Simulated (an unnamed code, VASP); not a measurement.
# Cross-check of In4Ga5N9 (In0.45Ga0.55N, wurtzite) between VASP and the unnamed code, part 3 of 3

One calculation is typed for both programs; each brings its own data sets. How far apart do they land? The cell is invented: As first built, before any earlier steps moved the atoms or strained the cell (in the runner's words): 3x3x1 conventional cells of the GaN type (36 atoms: 18 N, 10 Ga, 8 In); Ga/In share their sites, the best of 600 random draws by like-pair counts in two shells; start lattice by linear mixing of the end members' cells; atoms moved at random by 0.02 A. It may not be a known or stable phase. Of the first pair: The structure shown is the end of the unnamed-code relaxation below.

VASP 6.6.1 and the unnamed code.

So far. Step 3 (VASP: single point, PBE with D3(BJ), relaxed cell): The run ends at a pressure of 0.07 GPa, with forces up to 0.023 eV/Å. Step 6 (VASP: single point, PBE, start cell, pair 2): The run ends at a pressure of 10.53 GPa, with forces up to 3.8 eV/Å.

## Step 9: VASP: single point, PBE, relaxed cell, pair 3

Level of this step: PBE; plane waves and PAW (N, Ga_d, In_d); invented cell (VASP).

The same cell, functional, mesh and smearing now go to VASP, with its own data sets.

File INCAR:

```
SYSTEM = In4Ga5N9
PREC = Accurate
ENCUT = 600
EDIFF = 1E-06
NELM = 120
ISMEAR = -1
SIGMA = 0.01
LREAL = Auto
ALGO = Normal
GGA = PE
NBANDS = 188
LORBIT = 11
LWAVE = .FALSE.
LCHARG = .FALSE.
ISIF = 2
LASPH = .TRUE.
GGA_COMPAT = .FALSE.
EFERMI = MIDGAP
KPAR = 4
```

File POSCAR:

```
In4Ga5N9
1.0
   10.1523420000      0.0195670000      0.0011070000
   -5.0592200000      8.7808900000     -0.0019210000
    0.0005970000     -0.0008520000      5.4592910000
N Ga In
18 10 8
Direct
    0.0917000000      0.2107100000      0.3589900000
    0.2351800000      0.1315400000      0.8981000000
    0.1061200000      0.5521800000      0.3583700000
    0.2047500000      0.4350000000      0.8972900000
    0.0931500000      0.8832600000      0.3940100000
    0.2135300000      0.7611100000      0.8954000000
    0.4652000000      0.2333900000      0.3633700000
    0.5679100000      0.1313000000      0.8627100000
    0.4506700000      0.5452300000      0.3954300000
    0.5671700000      0.4387600000      0.8615600000
    0.4527300000      0.9081500000      0.3955500000
    0.5719600000      0.7863700000      0.8946900000
    0.7718900000      0.2058500000      0.3636100000
    0.8879500000      0.1101900000      0.8656500000
    0.7710800000      0.5657600000      0.3626900000
    0.8854500000      0.4430500000      0.9007800000
    0.7946600000      0.8981100000      0.3612500000
    0.8702900000      0.7685700000      0.8622100000
    0.1028800000      0.2197900000      0.9996900000
    0.1023500000      0.5479600000      0.0035000000
    0.4568500000      0.2313800000      0.9968000000
    0.5639400000      0.1206900000      0.4973600000
    0.5633900000      0.4446800000      0.4971400000
    0.7795200000      0.2216700000      0.9971900000
    0.8857300000      0.1067800000      0.4933600000
    0.7755400000      0.5557400000      0.9972200000
    0.7841100000      0.8935400000      0.9972400000
    0.8810600000      0.7769700000      0.4967100000
    0.2289200000      0.1187800000      0.4956600000
    0.2156200000      0.4370900000      0.5005900000
    0.1026000000      0.8885700000      0.9973900000
    0.2189600000      0.7762200000      0.5008900000
    0.4453100000      0.5492600000      0.9973200000
    0.4497000000      0.8992200000      0.9988400000
    0.5657400000      0.7831800000      0.4976900000
    0.8795000000      0.4400800000      0.4975200000
```

File KPOINTS:

```
Automatic mesh
0
Gamma
2 2 4
0 0 0
```

PAW data sets: N, Ga_d and In_d (PBE family, release 64).

Launch:

```sh
mpirun -np 4 vasp_std
```

The log of the run:

```text
[... set-up lines as in an earlier step ...]
 entering main loop
       N       E                     dE             d eps       ncg     rms          rms(c)
DAV:   1     0.589415557455E+04    0.58942E+04   -0.13858E+05  4632   0.311E+03
DAV:   2     0.148634415242E+04   -0.44078E+04   -0.41911E+04  4512   0.942E+02
DAV:   3     0.482352126878E+02   -0.14381E+04   -0.13622E+04  5296   0.367E+02
DAV:   4    -0.217425692950E+03   -0.26566E+03   -0.25790E+03  5616   0.149E+02
[...]
DAV:  17    -0.205927227509E+03    0.19138E-06   -0.36759E-05  6152   0.734E-02    0.138E-02
DAV:  18    -0.205927227794E+03   -0.28440E-06   -0.12294E-05  5488   0.384E-02    0.495E-03
DAV:  19    -0.205927227176E+03    0.61809E-06   -0.98432E-07  2888   0.320E-02
   1 F= -.20592723E+03 E0= -.20592723E+03  d E =-.331453E-12
```

From OUTCAR (step 9):

```text
  Total        0.1787883      0.1804349      0.2577942     -0.0226996      0.0080254     -0.0051046
  in kB        0.5879313      0.5933460      0.8477363     -0.0746457      0.0263909     -0.0167860
  external PRESSURE =       0.6763379 kB  Pullay stress =       0.0000000 kB

 POSITION                                       TOTAL-FORCE (eV/Angst)
 -----------------------------------------------------------------------------------
     -0.13484      1.85171      1.95953        -0.007065     -0.007453     -0.006009
      1.72267      1.15887      4.90300         0.003882      0.002285      0.004514
     -1.71602      4.85040      1.95550         0.003427      0.002985     -0.014050
     -0.12153      3.82293      4.89796        -0.002766     -0.002812      0.003544
     -3.52268      7.75730      2.14942        -0.010205     -0.003657      0.008268
     -1.68226      6.68664      4.88702         0.003318     -0.007619      0.003626
      3.54232      2.05816      1.98381         0.002131      0.000537      0.000374
      5.10186      1.16331      4.71016        -0.003775      0.004584     -0.004892
      1.81715      4.79609      2.15822         0.008942     -0.006742      0.009295
      3.53883      3.86307      4.70329         0.005749     -0.007842     -0.005868
      0.00198      7.98289      2.15818        -0.001614      0.012758      0.008931
      1.82885      6.91546      4.88350         0.009434      0.003937      0.004818
      6.79527      1.82234      1.98551        -0.003343     -0.007975      0.002681
      8.45781      0.98420      4.72661         0.002479      0.000286     -0.003914
[...]
-----------------------------------------------------------------------------------
    total drift:                               -0.018094     -0.001273      0.002128

  FREE ENERGIE OF THE ION-ELECTRON SYSTEM (eV)
  ---------------------------------------------------
  free  energy   TOTEN  =      -205.9272271758 eV

  energy  without entropy=     -205.9272271758  energy(sigma->0) =     -205.92722718

[... 1 part as in an earlier step ...]

[... 2 further parts left out ...]
[key lines of the parts left out:]
E-fermi :   5.9942
```

The run ends at a pressure of 0.07 GPa, with forces up to 0.016 eV/Å.

## Step 10: Differences

Compared:

| quantity | unnamed code | VASP | difference |
| --- | --- | --- | --- |
| pressure (GPa) | 0.00 | 0.07 | -0.06 |
| gap on the k mesh (eV) | 0.525 | 0.521 | +0.004 |

The largest component of a force difference here is 14 meV/Å. A gap on the mesh is an upper bound, since the band edges may lie between its points.

## Step 11: Summary of results

- difference in gap on the k mesh (single point, PBE with D3(BJ), relaxed cell): 0.0041 eV
- r.m.s. force difference (single point, PBE with D3(BJ), relaxed cell): 6.5 meV/Å
- r.m.s. force difference (single point, PBE, start cell, pair 2): 0.38 % of the r.m.s. force
- difference in gap on the k mesh (single point, PBE, relaxed cell, pair 3): 0.0044 eV

In words: The r.m.s. force difference is 6.5 meV/Å (single point, PBE with D3(BJ), relaxed cell), within the 12 meV/Å picked in this series as the mark of a large difference. How closely two codes agree says nothing of how well the functional describes the real material.

[Lines on the potential files, build, host, timing and source positions are cut from VASP's logs without a mark.]

[Logs are printed without paths, hosts, clocks, repeated set-up lines and the standing remarks that a program may print on its own settings, such as how far it seeks lower states.]

[Hosts, paths, dates, database ids (printed as entryN), source tags and the programs' standing remarks are cut or masked in the printed files.]

[VASP runs that did not converge can be left out without a line of their own.]
